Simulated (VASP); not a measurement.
# LiCd (Fd-3m) in VASP: notebook

LiCd is run at these levels: PBEsol; tasks: single point.

Program: VASP 6.6.1. These are calculated values, not measurements. Logs are shortened: lines on timing, memory, paths and dates and some standing lists are left out, and cuts for length are marked.

## (1) The cell of the first run

It takes space group Fd-3m (No. 227, cubic). Conventional cell: a = 6.753 Å, b = 6.753 Å, c = 6.753 Å, α = 90.00°, β = 90.00°, γ = 90.00°. Li (site symmetry -43m) has 4 Li at 2.92 Å and 10 Cd at 2.92 to 3.38 Å within 3.9 Å. Cd (site symmetry -43m) has 10 Li at 2.92 to 3.38 Å and 4 Cd at 2.92 Å within 3.9 Å.

## (2) Single point, PBEsol

The input, INCAR:

```
SYSTEM = LiCd
PREC = Accurate
ENCUT = 520
EDIFF = 1E-6
ISMEAR = -1
SIGMA = 0.1
LREAL = .FALSE.
LASPH = .TRUE.
NELM = 60
ALGO = Normal
ISIF = 2
LWAVE = .FALSE.
LCHARG = .FALSE.
GGA = PS
NBANDS = 23
```

The input, KPOINTS:

```
Automatic mesh
0
G
  6 6 6
  0 0 0
```

The input, POSCAR:

```
LiCd
1.0
    0.0000000000      3.3762726605      3.3762726605
    3.3762726605      0.0000000000      3.3762726605
    3.3762726605      3.3762726605      0.0000000000
Li Cd
2 2
Direct
    0.2500000000      0.2500000000      0.2500000000
    0.0000000000      0.0000000000      0.0000000000
    0.7500000000      0.7500000000      0.7500000000
    0.5000000000      0.5000000000      0.5000000000
```

Potentials or basis: VASP PAW PBE potentials, release 64 (Li_sv, Cd).

Launch:

```console
cat potpaw_PBE.64/Li_sv/POTCAR potpaw_PBE.64/Cd/POTCAR > POTCAR
mpirun -np 1 vasp_std > vasp.out
```

OUTCAR:

```text
SYSTEM = LiCd
   PREC = Accurate
   ENCUT = 520
   EDIFF = 1E-6
   ISMEAR = -1
   LREAL = .FALSE.
   LASPH = .TRUE.
   NELM = 60
   ISIF = 2
   GGA = PS

 ion  position               nearest neighbor table
   1  0.250  0.250  0.250-   4 2.92   4 2.92   4 2.92   4 2.92
   2  0.000  0.000  0.000-   3 2.92   3 2.92   3 2.92   3 2.92
   3  0.750  0.750  0.750-   4 2.92   4 2.92   4 2.92   2 2.92   4 2.92   2 2.92   2 2.92   2 2.92

   4  0.500  0.500  0.500-   1 2.92   1 2.92   1 2.92   1 2.92   3 2.92   3 2.92   3 2.92   3 2.92

  LATTYP: Found a face centered cubic cell.
 ALAT       =     6.7525453210

  Lattice vectors:

 A1 = (   0.0000000000,   3.3762726605,   3.3762726605)
 A2 = (   3.3762726605,   0.0000000000,   3.3762726605)
 A3 = (   3.3762726605,   3.3762726605,   0.0000000000)

Analysis of symmetry for initial positions (statically):
=====================================================================
 Subroutine PRICEL returns:
 Original cell was already a primitive cell.

 Routine SETGRP: Setting up the symmetry group for a
 face centered cubic supercell.

 Subroutine GETGRP returns: Found 48 space group operations
 (whereof 24 operations were pure point group operations)
 out of a pool of 48 trial point group operations.

The static configuration has the point symmetry T_d .
 The point group associated with its full space group is O_h .

Analysis of symmetry for dynamics (positions and initial velocities):
=====================================================================
 Subroutine PRICEL returns:
 Original cell was already a primitive cell.

 Routine SETGRP: Setting up the symmetry group for a
 face centered cubic supercell.

 Subroutine GETGRP returns: Found 48 space group operations
 (whereof 24 operations were pure point group operations)
 out of a pool of 48 trial point group operations.

The dynamic configuration has the point symmetry T_d .
 The point group associated with its full space group is O_h .

 Subroutine INISYM returns: Found 48 space group operations
 (whereof 24 operations are pure point group operations),
 and found     1 'primitive' translations

----------------------------------------------------------------------------------------

                                     Primitive cell

  volume of cell :      76.9737

[... 79 lines left out ...]
   LSORBIT =      F    spin-orbit coupling
   LASPH  =      T    aspherical Exc in radial PAW
   ENCUT  =  520.0 eV  38.22 Ry    6.18 a.u.   8.88  8.88  8.88*2*pi/ulx,y,z
   NELM   =     60;   NELMIN=  2; NELMDL= -5     # of ELM steps
   EDIFF  = 0.1E-05   stopping-criterion for ELM
   LREAL  =      F    real-space projection
   EDIFFG = 0.1E-04   stopping-criterion for IOM
   NSW    =      0    number of steps for IOM
   IBRION =     -1    ionic relax: 0-MD 1-quasi-New 2-CG
   NFREE  =      0    steps in history (QN), initial steepest desc. (CG)
   ISIF   =      2    stress and relaxation
   ISYM   =      2    0-nonsym 1-usesym 2-fastsym
   POTIM  = 0.5000    time-step for ionic-motion
   TEBEG  =    0.0;   TEEND  =   0.0 temperature during run
   PSTRESS=    0.0 pullay stress
   NELECT =      30.0000    total number of electrons
   NUPDOWN=      -1.0000    fix difference up-down
   EMIN   =  10.00;   EMAX   =-10.00  energy-range for DOS
   EFERMI =   0.00;   METHOD = LEGACY
   ISMEAR =    -1;   SIGMA  =   0.10  broadening in eV -4-tet -1-fermi 0-gaus
   EFERMI_NEDOS =   21; number of points for ismear=-14 and -15
   IALGO  =     38    algorithm
   IMIX   =      4    mixing-type and parameters
     AMIX     =   0.40;   BMIX     =  1.00
     AMIX_MAG =   1.60;   BMIX_MAG =  1.00
  volume/ion in A,a.u.               =      19.24       129.86
  Fermi-wavevector in a.u.,A,eV,Ry     =   1.195825  2.259782 19.456306  1.429998
  Thomas-Fermi vector in A             =   2.331781
   LORBIT       =      0    0 simple, 1 ext, 2 COOP (PROOUT), +10 PAW based schemes
   GGA     = PS    functional components
   LHFCALC =     F    Hartree Fock is set to
   AEXX    =    0.0000 exact exchange contribution
   IVDW    =     0    specifies the selected vdW correction
   LEPSILON=     F    determine dielectric tensor
   LRPA    =     F    only Hartree local field effects (RPA)
 non-spin polarized calculation
  energy-cutoff  :      520.00
  volume of cell :       76.97
 maximum number of plane-waves:      2090
   NGX = 17   NGY = 17   NGZ = 17

 number of electron      29.9999997 magnetization

 Free energy of the ion-electron system (eV)
  ---------------------------------------------------
  ext. energy  EPLUGINS =         0.00000000
  ---------------------------------------------------
  free energy    TOTEN  =        -7.38355857 eV

  energy without entropy =       -7.33010811  energy(sigma->0) =       -7.35683334

 E-fermi :   1.7769     XC(G=0):  -9.5704

 val. band max:        1.7359828984   @ k =   0.5000   0.1667   0.0000
 cond. band min:       1.7801988461   @ k =  -0.1667   0.1667   0.0000
 fundamental gap:      0.0442159477
 Fermi energy:         1.7768825986

 k-point     1 :       0.0000    0.0000    0.0000
  band No.  band energies     occupation
      1     -43.9748      2.00000
      2     -43.9534      2.00000
      3      -7.1116      2.00000
      4      -7.1116      2.00000
      5      -7.1116      2.00000
      6      -7.0743      2.00000
[... 405 lines left out ...]
     22      11.0573      0.00000
     23      12.0418      0.00000

------------------------ aborting loop because EDIFF is reached ----------------------------------------

  FORCE on cell =-STRESS in cart. coord.  units (eV):
  Direction    XX          YY          ZZ          XY          YZ          ZX
  --------------------------------------------------------------------------------------
  -------------------------------------------------------------------------------------
  Total       -1.0695854     -1.0695854     -1.0695854      0.0000000      0.0000000      0.0000000
  in kB      -22.2629911    -22.2629911    -22.2629911      0.0000000      0.0000000      0.0000000
  external PRESSURE =     -22.2629911 kB  Pullay stress =       0.0000000 kB

 VOLUME and BASIS-vectors are now :
 -----------------------------------------------------------------------------
  energy-cutoff  :      520.00
  volume of cell :       76.97
      direct lattice vectors                 reciprocal lattice vectors
     0.000000000  3.376272661  3.376272661    -0.148092305  0.148092305  0.148092305
     3.376272661  0.000000000  3.376272661     0.148092305 -0.148092305  0.148092305
     3.376272661  3.376272661  0.000000000     0.148092305  0.148092305 -0.148092305

 POSITION                                       TOTAL-FORCE (eV/Angst)
 -----------------------------------------------------------------------------------
      1.68814      1.68814      1.68814        -0.000000     -0.000000      0.000000
      0.00000      0.00000      0.00000         0.000000      0.000000      0.000000
      5.06441      5.06441      5.06441         0.000000      0.000000      0.000000
      3.37627      3.37627      3.37627        -0.000000     -0.000000     -0.000000
 -----------------------------------------------------------------------------------
    total drift:                                0.000000      0.000000      0.000000

  FREE ENERGIE OF THE ION-ELECTRON SYSTEM (eV)
  ---------------------------------------------------
  free  energy   TOTEN  =        -7.3835585664 eV

  energy  without entropy=       -7.3301081073  energy(sigma->0) =       -7.35683334
```

OSZICAR:

```text
N       E                     dE             d eps       ncg     rms          rms(c)
DAV:   1     0.203028562884E+03    0.20303E+03   -0.13909E+04   736   0.130E+03
DAV:   2     0.243237071992E+01   -0.20060E+03   -0.19252E+03   820   0.341E+02
DAV:   3    -0.768657539656E+01   -0.10119E+02   -0.99851E+01  1338   0.650E+01
DAV:   4    -0.792160273947E+01   -0.23503E+00   -0.23392E+00   804   0.803E+00
DAV:   5    -0.792732168083E+01   -0.57189E-02   -0.57186E-02  1107   0.100E+00    0.370E+00
DAV:   6    -0.742046582097E+01    0.50686E+00   -0.13202E+00   883   0.109E+01    0.290E+00
DAV:   7    -0.739198077323E+01    0.28485E-01   -0.70905E-02   891   0.158E+00    0.165E+00
DAV:   8    -0.738355921599E+01    0.84216E-02   -0.97996E-03   968   0.904E-01    0.120E-01
DAV:   9    -0.738356878886E+01   -0.95729E-05   -0.95001E-04  1030   0.195E-01    0.575E-02
DAV:  10    -0.738355870505E+01    0.10084E-04   -0.62282E-05   870   0.537E-02    0.110E-02
DAV:  11    -0.738355856638E+01    0.13867E-06   -0.29192E-06   793   0.917E-03
   1 F= -.73835586E+01 E0= -.73568333E+01  d E =-.534505E-01
```

Wall time 17 s (1 thread of Intel Xeon Platinum 8488C (Sapphire Rapids), shared host); peak memory 0.2 GiB.

Results:

```
Free energy            : -7.3836 eV
Band gap on the k mesh : zero (bands 15 and 16 overlap by 4.51 eV)
```

Caveat: the cutoff is under 1.25 times the usual one of these potentials, so pressure, stress and relaxed cells hold a basis-set (Pulay) error; the PAW data sets were made with another functional, which shifts forces and pressure a little.

## (3) Single point, PBEsol

This run uses another cell than the first one, of 19.61 Å³/atom.

The input, INCAR:

```
SYSTEM = LiCd
  PREC = Accurate
  ENCUT = 520
  EDIFF = 1E-6
  ISMEAR = -1
  SIGMA = 0.1
  LREAL = .FALSE.
  LASPH = .TRUE.
  NELM = 80
  ALGO = Normal
  ISIF = 2
  LWAVE = .FALSE.
  LCHARG = .FALSE.
  GGA = PS
  NBANDS = 23
```

KPOINTS is that of step 2.

The input, POSCAR:

```
LiCd
1.0
    0.0000000000      3.3977781617      3.3977781617
    3.3977781617      0.0000000000      3.3977781617
    3.3977781617      3.3977781617      0.0000000000
Li Cd
2 2
Direct
    0.2500000000      0.2500000000      0.2500000000
    0.0000000000      0.0000000000      0.0000000000
    0.7500000000      0.7500000000      0.7500000000
    0.5000000000      0.5000000000      0.5000000000
```

Potentials or basis: VASP PAW PBE potentials, release 64 (Li_sv, Cd).

Launch:

```console
cat potpaw_PBE.64/Li_sv/POTCAR potpaw_PBE.64/Cd/POTCAR > POTCAR
mpirun -np 1 vasp_std > vasp.out
```

It took 21 s on 1 thread of Intel Xeon Platinum 8488C (Sapphire Rapids), shared host; peak memory 0.2 GiB.

Results (log left out):

```
Free energy            : -7.3613 eV
Band gap on the k mesh : zero (bands 15 and 16 overlap by 4.44 eV)
```

Levels at points of the mesh, in eV from the Fermi level:
```
           k point  band 13  band 14  band 15  band 16  band 17  band 18
(0.00, 0.00, 0.00)    -6.86     3.20     3.20     3.20     3.26     3.26
(0.50, 0.00, 0.00)    -4.97    -3.40     1.62     1.62     2.85     2.85
(0.50, 0.50, 0.00)    -3.68    -3.68    -0.80    -0.80     2.22     2.22
```

Caveat: the cutoff is under 1.25 times the usual one of these potentials, so pressure, stress and relaxed cells hold a basis-set (Pulay) error; the PAW data sets were made with another functional, which shifts forces and pressure a little.
